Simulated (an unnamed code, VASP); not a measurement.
## Zn3P2 (P4_2/nmc) in two plane-wave programs

Wanted: the spread between two codes on one cell, functional and k mesh. Of the first pair: The structure shown is the start of the unnamed-code relaxation below; VASP solves that cell, so the two are compared at the walk's first step.

Method: plane waves, with VASP 6.6.1 beside it; r2SCAN, in the unnamed code.

## 1. The starting structure

It takes space group P4_2/nmc (No. 137, tetragonal). Conventional cell: a = 8.036 Å, b = 8.036 Å, c = 11.320 Å, α = 90.00°, β = 90.00°, γ = 90.00°. Nearest to Zn lie 4 P at 2.36 to 2.76 Å. Zn has 4 P at 2.35 to 2.76 Å nearest. Nearest to Zn lie 4 P at 2.32 to 2.59 Å. Nearest to P lie 6 Zn at 2.32 to 2.76 Å. Nearest to P lie 6 Zn at 2.38 to 2.59 Å. Farther neighbours are not listed.

## 2. The unnamed code: relaxation, r2SCAN

The unnamed code runs on its PAW soft_1 files.

The two programs are compared at the cell with which this relaxation starts, whose forces are those of its first step.

input.yaml

```yaml
crystal:
  lattice:
    - [8.0363592, 0.0, 0.0]
    - [0.0, 8.0363592, 0.0]
    - [0.0, 0.0, 11.3200292]
  atoms:
    - { symbol: Zn, position: [0.5, 0.71750844, 0.6064738] }
    - { symbol: Zn, position: [0.78249156, 0.0, 0.1064738] }
    - { symbol: Zn, position: [0.21750844, 0.0, 0.1064738] }
    - { symbol: Zn, position: [0.0, 0.78249156, 0.8935262] }
    - { symbol: Zn, position: [0.0, 0.21750844, 0.8935262] }
    - { symbol: Zn, position: [0.5, 0.28249156, 0.6064738] }
    - { symbol: Zn, position: [0.71750844, 0.5, 0.3935262] }
    - { symbol: Zn, position: [0.28249156, 0.5, 0.3935262] }
    - { symbol: Zn, position: [0.5, 0.78258463, 0.88497068] }
    - { symbol: Zn, position: [0.71741537, 0.0, 0.38497068] }
    - { symbol: Zn, position: [0.28258463, 0.0, 0.38497068] }
    - { symbol: Zn, position: [0.0, 0.71741537, 0.61502932] }
    - { symbol: Zn, position: [0.0, 0.28258463, 0.61502932] }
    - { symbol: Zn, position: [0.5, 0.21741537, 0.88497068] }
    - { symbol: Zn, position: [0.78258463, 0.5, 0.11502932] }
    - { symbol: Zn, position: [0.21741537, 0.5, 0.11502932] }
    - { symbol: Zn, position: [0.5, 0.74673638, 0.14755491] }
    - { symbol: Zn, position: [0.75326362, 0.0, 0.64755491] }
    - { symbol: Zn, position: [0.24673638, 0.0, 0.64755491] }
    - { symbol: Zn, position: [0.0, 0.75326362, 0.35244509] }
    - { symbol: Zn, position: [0.0, 0.24673638, 0.35244509] }
    - { symbol: Zn, position: [0.5, 0.25326362, 0.14755491] }
    - { symbol: Zn, position: [0.74673638, 0.5, 0.85244509] }
    - { symbol: Zn, position: [0.25326362, 0.5, 0.85244509] }
    - { symbol: P, position: [0.5, 0.5, 0.74613197] }
    - { symbol: P, position: [0.0, 0.0, 0.24613197] }
    - { symbol: P, position: [0.0, 0.0, 0.75386803] }
    - { symbol: P, position: [0.5, 0.5, 0.25386803] }
    - { symbol: P, position: [0.5, 0.0, 0.74574359] }
    - { symbol: P, position: [0.5, 0.0, 0.24574359] }
    - { symbol: P, position: [0.0, 0.5, 0.75425641] }
    - { symbol: P, position: [0.0, 0.5, 0.25425641] }
    - { symbol: P, position: [0.75414409, 0.75414409, 0.5] }
    - { symbol: P, position: [0.74585591, 0.25414409, 0.0] }
    - { symbol: P, position: [0.25414409, 0.74585591, 0.0] }
    - { symbol: P, position: [0.24585591, 0.24585591, 0.5] }
    - { symbol: P, position: [0.74585591, 0.74585591, 0.0] }
    - { symbol: P, position: [0.75414409, 0.24585591, 0.5] }
    - { symbol: P, position: [0.24585591, 0.75414409, 0.5] }
    - { symbol: P, position: [0.25414409, 0.25414409, 0.0] }
basis:
  ecutwfc: 500
  xc_grid: 2
hamiltonian:
  xc: r2scan
  pseudopotentials: { kind: paw, paw: { folder: soft_1 } }
kpoints:
  mp_grid: { grid: [4, 4, 3] }
scf:
  occupations: { method: fermi_dirac, width: 0.01 }
  max_iter: 150
output:
  forces: true
  stress: true
relax:
  f_tol: 0.01
  max_steps: 60
  cell: {}
checkpoint:
  write: "../r2scan.run"
  compress: false
  write_wavefunctions: false
  write_every: 100000
```

Run with:

```bash
$ dft run input.yaml --threads 4 --pin off --max-ram 6594MiB --backend cpu --events-out ev --progress --plain --runs-dir out
```

Numbers of over 12 decimals in the logs are rounded to 6 here.

What it wrote:

```text
Engine: dft, aarch64-unknown-linux-gnu
Pseudopotentials: kind: paw
Pseudopotential: Zn, paw, valence charge 12, recommended cutoff 500 eV (meta_gga), soft_1/Zn.paw
Pseudopotential: P, paw, valence charge 5, recommended cutoff 500 eV (meta_gga), soft_1/P.paw
Functional definition: r2SCAN
  parameter k0 = 0.174
  parameter k1 = 0.065
  parameter a1 = 4.9479
  exchange = r2scan_x(k0 = k0, k1 = k1, a1 = a1)
  correlation = r2scan_c
Crystal: 40 atoms, lattice volume = 731.082 Å³
Basis set: ecut = 500 eV, 18633 PW (Γ), exchange–correlation on 120×120×180 points (8 copies of the dense FFT grid, shifted against one another)
Bands: 224, of which v1, the nominal top of the filled ones, is band 184 counted from 1 (183 counted from 0)
Symmetry: 16 space group operations
Space group: P42/nmc (ITA 137), of the structure as read, at distance tolerance 9.0e-5 Å
k-points: 12 of 48
Non-local potential: Zn, projectors of the file, l = 0: 2, l = 1: 2, l = 2: 3, l = 3: 1
Non-local potential: P, projectors of the file, l = 0: 2, l = 1: 2, l = 2: 1
PAW form: soft (Blöchl's): semilocal exchange-correlation on the pseudo side does not see the compensation charge
PAW frozen core: Zn, regenerated for the run's functional (the file was generated under x = pbe(κ = 0.804, μ = 0.219515), c = pbe(β = 0.066725))
PAW frozen core: P, regenerated for the run's functional (the file was generated under x = pbe(κ = 0.804, μ = 0.219515), c = pbe(β = 0.066725))
PAW one-centre angular grid: Zn, 590 points (default); XC on 160 Gauss nodes
PAW one-centre angular grid: P, 302 points (default); XC on 160 Gauss nodes
Initial density: superposition of atomic densities (chi_scale 0.1, normalization cell, long waves kept (reshape's long-wave potential 0.02 eV rms))
Initial wavefunctions: pseudopotential atomic-orbital guess
Functional: x = r2scan, c = r2scan; τ floored in thin density (d = 2e-4 eV/Å³)
SCF iter   1: F=—  HF=-91974.743112 eV  |F-HF|=—  |Δ(HF+E_count)|=         —  Δρ=3.57e-2  dr2=1.19e1  dr2_τ=4.21e-1  ethr=3.10e-3  ⟨swp⟩=9.2  Hψ=15227  notcnv=0  defer=176
preconditioner: auto → Resta (q_TF=auto, 2.433 Å⁻¹)  ε∞=7.8  [insulator: Δε(μ)=0.962 eV  Ē_g=10.117 eV  σ=0.010 eV  W_gap=1.00  n_scr=180 (ndim 8)  ℏωp=26.3 eV  f_vac=0.000  D(μ)=0.00/eV (n_scr^D=0)  ε∞_Penn≈7.8]
SCF iter   2: F=—  HF=-91974.008271 eV  |F-HF|=—  |Δ(HF+E_count)|=   7.35e-1  Δρ=2.25e-2  dr2=3.98e0  dr2_τ=1.56e-2  ethr=3.10e-3  ⟨swp⟩=2.0  Hψ=3171  notcnv=0  defer=411
SCF iter   3: F=—  HF=-91973.952923 eV  |F-HF|=—  |Δ(HF+E_count)|=   5.53e-2  Δρ=4.20e-3  dr2=9.88e-2  dr2_τ=1.99e-3  ethr=1.08e-3  ⟨swp⟩=2.8  Hψ=4587  notcnv=0  defer=279
automatic band count: iteration 3 solves 213 bands in place of 224: the levels show a gap, and the empty bands left out lie too high to hold charge; the band table lists the bands solved (type scf.n_extra_bands for more)
SCF iter   4: F=—  HF=-91973.957560 eV  |F-HF|=—  |Δ(HF+E_count)|=   4.64e-3  Δρ=4.41e-3  dr2=9.17e-2  dr2_τ=6.79e-4  ethr=2.69e-5  ⟨swp⟩=3.0  Hψ=5357  notcnv=0  defer=279
SCF iter   5: F=—  HF=-91973.933225 eV  |F-HF|=—  |Δ(HF+E_count)|=   2.43e-2  Δρ=9.22e-4  dr2=7.67e-3  dr2_τ=6.19e-5  ethr=2.49e-5  ⟨swp⟩=2.0  Hψ=4362  notcnv=0  defer=279
SCF iter   6: F=—  HF=-91973.933309 eV  |F-HF|=—  |Δ(HF+E_count)|=   8.37e-5  Δρ=2.62e-4  dr2=7.27e-4  dr2_τ=4.93e-6  ethr=2.08e-6  ⟨swp⟩=2.0  Hψ=4362  notcnv=0  defer=279
SCF iter   7: F=—  HF=-91973.933568 eV  |F-HF|=—  |Δ(HF+E_count)|=   2.59e-4  Δρ=2.65e-4  dr2=2.90e-4  dr2_τ=2.29e-6  ethr=1.98e-7  ⟨swp⟩=2.0  Hψ=4377  notcnv=0  defer=279
SCF iter   8: F=—  HF=-91973.933421 eV  |F-HF|=—  |Δ(HF+E_count)|=   1.47e-4  Δρ=4.89e-5  dr2=1.31e-5  dr2_τ=3.36e-7  ethr=7.88e-8  ⟨swp⟩=2.0  Hψ=4293  notcnv=0  defer=279
SCF iter   9: F=—  HF=-91973.933511 eV  |F-HF|=—  |Δ(HF+E_count)|=   9.04e-5  Δρ=1.84e-5  dr2=1.94e-6  dr2_τ=5.17e-8  ethr=3.57e-9  ⟨swp⟩=2.1  Hψ=4486  notcnv=0  defer=279
SCF iter  10: F=—  HF=-91973.933512 eV  |F-HF|=—  |Δ(HF+E_count)|=   8.20e-7  Δρ=4.13e-6  dr2=1.04e-7  dr2_τ=4.30e-9  ethr=5.28e-10  ⟨swp⟩=2.0  Hψ=4485  notcnv=0  defer=279
SCF iter  11: F=-91973.933512 eV  HF=-91973.933512 eV  |F-HF|=2.08e-8  |Δ(HF+E_count)|=   3.18e-8  Δρ=2.14e-6  dr2=2.61e-8  dr2_τ=2.29e-10  ethr=2.72e-11  ⟨swp⟩=4.5  Hψ=8766  notcnv=0
SCF 1 converged in 11 iterations: F = -91973.933512 eV  dr2 = 2.61e-8
  greatest PAW one-centre occupation: 0.983 electrons in one spin orbital (limit 2), on the Zn atom at site 21 (counted from 0), in its partial waves of l = 2
relax step   1: F+E_penalty+E_count = -91973.93351233 eV  Δ(F+E_penalty+E_count) = +0.000e0 eV  max|allowed force component| = 1.507e-2 eV/Å  Δτ_max = 0.0000 Å  P = -0.019 GPa  Ω = 731.082 Å³  (11 SCF iters, dr2 threshold 1.00e-7 eV, accepted)
Crystal: 40 atoms, lattice volume = 731.073 Å³
[...]
iter 1 solved again at ethr=1.62e-8 eV; its pass at ethr=3.10e-3 eV (dr2=5.97e-5 eV) is discarded
SCF iter   1: F=—  HF=-91973.934054 eV  |F-HF|=—  |Δ(HF+E_count)|=         —  Δρ=1.48e-5  dr2=4.06e-8  dr2_τ=1.66e-8  ethr=1.62e-8  ⟨swp⟩=8.2  Hψ=28128  notcnv=0  defer=2
[...]
basis re-selected at this cell: Δ(F+E_penalty+E_count) = +3.439e-5 eV, ΔP = -0.000 GPa vs the last step (what re-selecting the basis moved, of the pressure what is left beyond the Pulay correction that the steps carried, after the strain that the cell walked since its last selection, with what the two solves' SCF thresholds leave and, on support functions, any second-order correction that the steps lacked; it is no m [...]
SCF converged after 4 iterations
Free energy (F): -91973.934109 eV
Harris-Foulkes:  -91973.934109 eV  (|F-HF|=3.78e-10)
Internal energy: -91973.934109 eV  (E = F + TS)
E sigma→0 (E₀):  -91973.934109 eV
Fermi energy:    8.057354 eV
--- Per-component energies (eV) ---
  E_band       = 382.171948
  E_kinetic    = 4608.769844
  E_local      = -50896.392085  (includes V_loc(G=0)·N_el)
  E_nonlocal   = 20300.670837
  E_hartree    = 19543.553786
  E_xc         = -2767.256971
  E_vxc        = -2279.261476  (∫ρ·V_xc dr)
  E_paw        = -55019.227437  (= ΣΔE_a)
  E_vpaw       = -10547.703702  (= ΣTr[D̂ρ^β])
  E_aug_tail   = 0.001768  (compensation charges beyond the density's cutoff)
  E_vtau       = 108.979425  (kinetic-family band-sum trace: ∫τ·v_τ [+ j·A + Jᵃ·Aᵃ] dr)
  E_ewald      = -27738.217571
  E_core_change = -5.836281  (= ΣΔE_core)
  E_smearing   = -0.000000  (= −TS)
  E_closure    = 0.000000  (closes the sum)
  Σ components = -91973.934109   (vs F -91973.934109, Δ=0.00e0)
--- Forces (eV/Å), atoms counted from 1 ---
  atom   1  Zn    -0.00000000    -0.00721630     0.00090659
  atom   2  Zn     0.00721630     0.00000000     0.00090659
  atom   3  Zn    -0.00721630     0.00000000     0.00090659
  atom   4  Zn     0.00000000     0.00721630    -0.00090659
  atom   5  Zn     0.00000000    -0.00721630    -0.00090659
  atom   6  Zn    -0.00000000     0.00721630     0.00090659
  atom   7  Zn    -0.00721630    -0.00000000    -0.00090659
  atom   8  Zn     0.00721630    -0.00000000    -0.00090659
  atom   9  Zn     0.00000000     0.00598266    -0.00213980
  atom  10  Zn    -0.00598266    -0.00000000    -0.00213980
  atom  11  Zn     0.00598266    -0.00000000    -0.00213980
  atom  12  Zn    -0.00000000    -0.00598266     0.00213980
  atom  13  Zn    -0.00000000     0.00598266     0.00213980
  atom  14  Zn     0.00000000    -0.00598266    -0.00213980
  atom  15  Zn     0.00598266     0.00000000     0.00213980
  atom  16  Zn    -0.00598266     0.00000000     0.00213980
  atom  17  Zn    -0.00000000     0.00271003     0.00487311
  atom  18  Zn    -0.00271003     0.00000000     0.00487311
  atom  19  Zn     0.00271003     0.00000000     0.00487311
  atom  20  Zn     0.00000000    -0.00271003    -0.00487311
  atom  21  Zn     0.00000000     0.00271003    -0.00487311
  atom  22  Zn    -0.00000000    -0.00271003     0.00487311
  atom  23  Zn     0.00271003    -0.00000000    -0.00487311
  atom  24  Zn    -0.00271003    -0.00000000    -0.00487311
[...]
atom  33  P     -0.00066298    -0.00066298     0.00000000
  atom  34  P      0.00066298    -0.00066298     0.00000000
  atom  35  P     -0.00066298     0.00066298     0.00000000
  atom  36  P      0.00066298     0.00066298    -0.00000000
  atom  37  P      0.00066298     0.00066298    -0.00000000
  atom  38  P     -0.00066298     0.00066298     0.00000000
  atom  39  P      0.00066298    -0.00066298    -0.00000000
  atom  40  P     -0.00066298    -0.00066298     0.00000000
  max |Σ_I F_I| component: 8.85e-17 eV/Å
--- Stress (GPa, compression-positive) ---
       -0.005660      -0.000000       0.000000
       -0.000000      -0.005660       0.000000
        0.000000       0.000000      -0.015192
  P = ⅓ Tr σ = -0.0088 GPa (-0.088 kbar)
--- Relaxed structure (2 steps of the walk, 2 accepted, 1 SCFs on fresh bases) ---
  F+E_penalty+E_count = -91973.93410900 eV   max|allowed force component| = 7.216e-3 eV/Å   (the final SCF, on the basis selected at the relaxed cell)
  cell:  # Å, volume = 731.0727 Å³
    - [8.031532, 0, 0]
    - [0, 8.031532, 0]
    - [0, 0, 11.333492]
  atoms:
    - { symbol: Zn, position: [0.5, 0.717225, 0.606588] }
    - { symbol: Zn, position: [0.782775, 0, 0.106588] }
    - { symbol: Zn, position: [0.217225, 0, 0.106588] }
    - { symbol: Zn, position: [0, 0.782775, 0.893412] }
    - { symbol: Zn, position: [0, 0.217225, 0.893412] }
    - { symbol: Zn, position: [0.5, 0.282775, 0.606588] }
    - { symbol: Zn, position: [0.717225, 0.5, 0.393412] }
    - { symbol: Zn, position: [0.282775, 0.5, 0.393412] }
    - { symbol: Zn, position: [0.5, 0.782842, 0.885009] }
    - { symbol: Zn, position: [0.717158, 0, 0.385009] }
    - { symbol: Zn, position: [0.282842, 0, 0.385009] }
    - { symbol: Zn, position: [0, 0.717158, 0.614991] }
    - { symbol: Zn, position: [0, 0.282842, 0.614991] }
    - { symbol: Zn, position: [0.5, 0.217158, 0.885009] }
    - { symbol: Zn, position: [0.782842, 0.5, 0.114991] }
    - { symbol: Zn, position: [0.217158, 0.5, 0.114991] }
    - { symbol: Zn, position: [0.5, 0.746830, 0.147466] }
    - { symbol: Zn, position: [0.753170, 0, 0.647466] }
    - { symbol: Zn, position: [0.246830, 0, 0.647466] }
    - { symbol: Zn, position: [0, 0.753170, 0.352534] }
    - { symbol: Zn, position: [0, 0.246830, 0.352534] }
    - { symbol: Zn, position: [0.5, 0.253170, 0.147466] }
    - { symbol: Zn, position: [0.746830, 0.5, 0.852534] }
    - { symbol: Zn, position: [0.253170, 0.5, 0.852534] }
    - { symbol: P, position: [0.5, 0.5, 0.746395] }
    - { symbol: P, position: [0, 0, 0.246395] }
    - { symbol: P, position: [0, 0, 0.753605] }
    - { symbol: P, position: [0.5, 0.5, 0.253605] }
    - { symbol: P, position: [0.5, 0, 0.745702] }
    - { symbol: P, position: [0.5, 0, 0.245702] }
    - { symbol: P, position: [0, 0.5, 0.754298] }
    - { symbol: P, position: [0, 0.5, 0.254298] }
    - { symbol: P, position: [0.754076, 0.754076, 0.500000] }
    - { symbol: P, position: [0.745924, 0.254076, 0] }
    - { symbol: P, position: [0.254076, 0.745924, 0] }
    - { symbol: P, position: [0.245924, 0.245924, 0.500000] }
    - { symbol: P, position: [0.745924, 0.745924, 0] }
    - { symbol: P, position: [0.754076, 0.245924, 0.500000] }
    - { symbol: P, position: [0.245924, 0.754076, 0.500000] }
    - { symbol: P, position: [0.254076, 0.254076, 0] }
```

Run time: 4.1 min. Hardware: 4 threads of Arm Neoverse V1, shared host; peak memory 5.1 GiB.

## 3. VASP: single point, r2SCAN, start cell, pair 1

The same cell, functional, mesh and smearing now go to VASP, with its own data sets.

Lines of VASP's logs that name or quote its potential files are left out.

INCAR

```
SYSTEM = Zn3P2
PREC = Accurate
ENCUT = 440
EDIFF = 1E-06
NELM = 120
ISMEAR = -1
SIGMA = 0.01
LREAL = Auto
ALGO = Normal
METAGGA = R2SCAN
LASPH = .TRUE.
NBANDS = 216
LORBIT = 11
LWAVE = .FALSE.
LCHARG = .FALSE.
ISIF = 2
GGA_COMPAT = .FALSE.
EFERMI = MIDGAP
LMIXTAU = .TRUE.
KPAR = 4
```

POSCAR

```
Zn3P2
1.0
    8.0363590000      0.0000000000      0.0000000000
    0.0000000000      8.0363590000      0.0000000000
    0.0000000000      0.0000000000     11.3200290000
Zn P
24 16
Direct
    0.5000000622      0.7175084513      0.6064737997
    0.7824916109      0.0000000000      0.1064737997
    0.2175085135      0.0000000000      0.1064737997
    0.0000000622      0.7824915487      0.8935262003
    0.0000000622      0.2175084513      0.8935262003
    0.5000000622      0.2824915487      0.6064737997
    0.7175085135      0.5000000000      0.3935262003
    0.2824916109      0.5000000000      0.3935262003
    0.5000000622      0.7825846257      0.8849706790
    0.7174154365      0.0000000000      0.3849706789
    0.2825846879      0.0000000000      0.3849706789
    0.0000000622      0.7174153743      0.6150293210
    0.0000000622      0.2825846257      0.6150293210
    0.5000000622      0.2174153743      0.8849706790
    0.7825846879      0.5000000000      0.1150293211
    0.2174154365      0.5000000000      0.1150293211
    0.5000000622      0.7467363952      0.1475549002
    0.7532636670      0.0000000000      0.6475549003
    0.2467364574      0.0000000000      0.6475549003
    0.0000000622      0.7532636048      0.3524450998
    0.0000000622      0.2467363952      0.3524450998
    0.5000000622      0.2532636048      0.1475549002
    0.7467364574      0.5000000000      0.8524450997
    0.2532636670      0.5000000000      0.8524450997
    0.5000000622      0.5000000000      0.7461319666
    0.0000000622      0.0000000000      0.2461319666
    0.0000000622      0.0000000000      0.7538680334
    0.5000000622      0.5000000000      0.2538680334
    0.5000000622      0.0000000000      0.7457435842
    0.5000000622      0.0000000000      0.2457435842
    0.0000000622      0.5000000000      0.7542564158
    0.0000000622      0.5000000000      0.2542564158
    0.7541441653      0.7541441031      0.5000000000
    0.7458559591      0.2541441031      0.0000000000
    0.2541441653      0.7458558969      0.0000000000
    0.2458559591      0.2458558969      0.5000000000
    0.7458559591      0.7458558969      0.0000000000
    0.7541441653      0.2458558969      0.5000000000
    0.2458559591      0.7541441031      0.5000000000
    0.2541441653      0.2541441031      0.0000000000
```

KPOINTS

```
Automatic mesh
0
Gamma
4 4 3
0 0 0
```

Potentials, in the order of the species: Zn and P (PBE family, release 64).

Run with:

```bash
$ mpirun -np 4 vasp_std
```

What it wrote:

```text
[banner, memory and clock lines left out]
running    4 mpi-ranks, on    1 nodes
[...]
|                                                                             |
|               ----> ADVICE to this user running VASP <----                  |
|                                                                             |
|     You enforced a specific xc type in the INCAR file but a different       |
|     [... a line on the potential file left out ...]
|     I HOPE YOU KNOW WHAT YOU ARE DOING!                                     |
|                                                                             |

 LDA part: xc-table for (None), standard interpolation
 POSCAR, INCAR and KPOINTS ok, starting setup
[...]
entering main loop
       N       E                     dE             d eps       ncg     rms          rms(c)
DAV:   1     0.293711978573E+04    0.29371E+04   -0.14988E+05  5184   0.201E+03
DAV:   2     0.124063264659E+03   -0.28131E+04   -0.27284E+04  5184   0.512E+02
DAV:   3    -0.380810017559E+03   -0.50487E+03   -0.47651E+03  5320   0.188E+02
DAV:   4    -0.423447711253E+03   -0.42638E+02   -0.41829E+02  5840   0.535E+01
[...]
DAV:  22    -0.368091482068E+03    0.29231E-05   -0.49204E-06  3992   0.843E-03    0.462E-03
DAV:  23    -0.368091484973E+03   -0.29055E-05   -0.33178E-06  3896   0.984E-03    0.301E-03
DAV:  24    -0.368091485287E+03   -0.31371E-06   -0.67140E-07  2912   0.518E-03
   1 F= -.36809149E+03 E0= -.36809149E+03  d E =-.780989E-16
```

Parts of OUTCAR (step 3):

```text
  Total       -1.0768433     -1.0768433     -0.4950683      0.0000000      0.0000000      0.0000000
  in kB       -2.3599178     -2.3599178     -1.0849494      0.0000000      0.0000000      0.0000000
  external PRESSURE =      -1.9349284 kB  Pullay stress =       0.0000000 kB

 POSITION                                       TOTAL-FORCE (eV/Angst)
 -----------------------------------------------------------------------------------
      4.01818      5.76616      6.86530         0.000000      0.008489      0.020265
      6.28838      0.00000      1.20529        -0.008489      0.000000      0.020265
      1.74798      0.00000      1.20529         0.008489      0.000000      0.020265
      0.00000      6.28838     10.11474         0.000000     -0.008489     -0.020265
      0.00000      1.74798     10.11474         0.000000      0.008489     -0.020265
      4.01818      2.27020      6.86530         0.000000     -0.008489      0.020265
      5.76616      4.01818      4.45473         0.008489      0.000000     -0.020265
      2.27020      4.01818      4.45473        -0.008489      0.000000     -0.020265
      4.01818      6.28913     10.01789         0.000000     -0.009434      0.011029
      5.76541      0.00000      4.35788         0.009434      0.000000      0.011029
      2.27095      0.00000      4.35788        -0.009434      0.000000      0.011029
      0.00000      5.76541      6.96215         0.000000      0.009434     -0.011029
      0.00000      2.27095      6.96215         0.000000     -0.009434     -0.011029
      4.01818      1.74723     10.01789         0.000000      0.009434      0.011029
[...]
-----------------------------------------------------------------------------------
    total drift:                               -0.002474      0.000000      0.000001

  FREE ENERGIE OF THE ION-ELECTRON SYSTEM (eV)
  ---------------------------------------------------
  free  energy   TOTEN  =      -368.0914852870 eV

  energy  without entropy=     -368.0914852870  energy(sigma->0) =     -368.09148529

[... 3 further parts left out ...]
[key lines of the parts left out:]
E-fermi :   3.6899
```

The run ends at a pressure of -0.19 GPa, with forces up to 0.022 eV/Å.

(Continued in part 2 of 2.)

[Lines on the potential files, build, host, timing and source positions are cut from VASP's logs without a mark.]

[Logs are printed without paths, hosts, clocks, repeated set-up lines and the standing remarks that a program may print on its own settings, such as how far it seeks lower states.]

[Hosts, paths, dates, database ids (printed as entryN), source tags and the programs' standing remarks are cut or masked in the printed files.]

[VASP runs that did not converge can be left out without a line of their own.]
